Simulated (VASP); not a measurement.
## AgAu under changes of volume

One of the cells (16.831 Å³/atom); the others are scaled copies at fixed shape and fractional positions:

```xyz
2
Lattice="2.8861 0.0000 0.0000 -1.4431 2.4995 0.0000 0.0000 0.0000 4.6663" Properties=species:S:1:pos:R:3 pbc="T T T"
Au    1.4431    0.8332    0.0000
Ag    0.0000    0.0000    2.3332
```

The cell comes from a database or a generator and needn't be the stable form of this composition.

* Program: VASP 6.6.1
* Functional: PBEsol
* Potentials or basis: VASP PAW PBE potentials, release 64 (Au, Ag)
* Cutoff: 520 eV
* k mesh: 8 × 8 × 6
* Occupations: fermi-dirac, width 0.05 eV
* Spin: no spin polarisation

```tsv
volume (Å³/atom)	energy over the lowest point (meV/atom)	pressure (GPa)
16.158	?	?
16.494	3.06	3.0
16.831	0.00	-0.1
17.168	2.86	-2.7
17.504	10.74	-4.9
```

Question: What does the run at 16.158 Å³/atom give?

Answer: Energy over the lowest point 13.01 meV/atom; pressure 6.5 GPa.

Worked out: A Birch-Murnaghan fit of order 2 (a polynomial in V^(-2/3)) to the other rows has its minimum at 16.83 Å³/atom with B0 = V·E''(V) = 137 GPa at fixed shape and positions, which overstates the stiffness. It gives 12.37 meV/atom at 16.158 Å³/atom, against the run's 13.01, and -dE/dV = 6.1 GPa, against 6.5.

Energies are extrapolated to zero smearing.

Caveats: the PAW data sets were made with another functional, which shifts forces and pressure a little.

Cost: 5 timed runs behind this (PBEsol equation of state; inputs of 2 atoms) needed 20 to 21 s of wall time each (median 20 s), on one MPI rank of AMD EPYC 7R43 (Zen 3). Launch command: `mpirun -np 1 vasp_std > vasp.out`. The hosts were shared with other jobs.
